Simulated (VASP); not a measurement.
SrSi3Au, 5 atoms in the cell. The structure is tetragonal, space group I4mm (No. 107). Conventional cell: a = 4.428 Å, b = 4.428 Å, c = 9.910 Å, α = 90.00°, β = 90.00°, γ = 90.00°. Au (site symmetry 4mm) is surrounded by 5 Si at 2.52 to 2.53 Å. Around Sr (site symmetry 4mm) lie 13 Si at 3.27 to 3.76 Å and 5 Au at 3.40 to 3.63 Å. Si (site symmetry 2mm) is surrounded by 2 Au at 2.53 Å and 2 Si at 2.53 Å. Around Si (site symmetry 4mm) lie 1 Au at 2.52 Å and 4 Si at 2.53 Å. The cell is a database's computed one.

| Quantity | Value |
| --- | --- |
| Program | VASP 6.6.1 |
| Task | relaxation of cell and atoms |
| Functional | PBE |
| Dispersion | rVV10 |
| Potentials or basis | VASP PAW PBE potentials, release 64 (Au, Sr_sv, Si) |
| Cutoff | 600 eV |
| k mesh | 9 × 9 × 9 |
| Occupations | fermi-dirac, width 0.05 eV |
| Spin | no spin polarisation |
| Further INCAR settings | ALGO = Normal; EDIFF = 1e-06; IBRION = 2; EDIFFG = -0.02; NSW = 40; ISIF = 3 |

Potentials or basis: VASP PAW PBE potentials, release 64 (Au, Sr_sv, Si).

Run with:

```sh
$ cat potpaw_PBE.64/Au/POTCAR potpaw_PBE.64/Sr_sv/POTCAR potpaw_PBE.64/Si/POTCAR > POTCAR
$ mpirun -np 1 vasp_std > vasp.out
```

Hardware: 1 thread of AMD EPYC 9R45 96-Core Processor (Zen 5) (shared host).

Question: How long does it take, and how much memory?

Answer: It took 10 min on 1 thread of AMD EPYC 9R45 96-Core Processor (Zen 5) (shared host), peak memory 0.83 GiB. Counts: scf iterations 39, k points 75, ion steps 5.
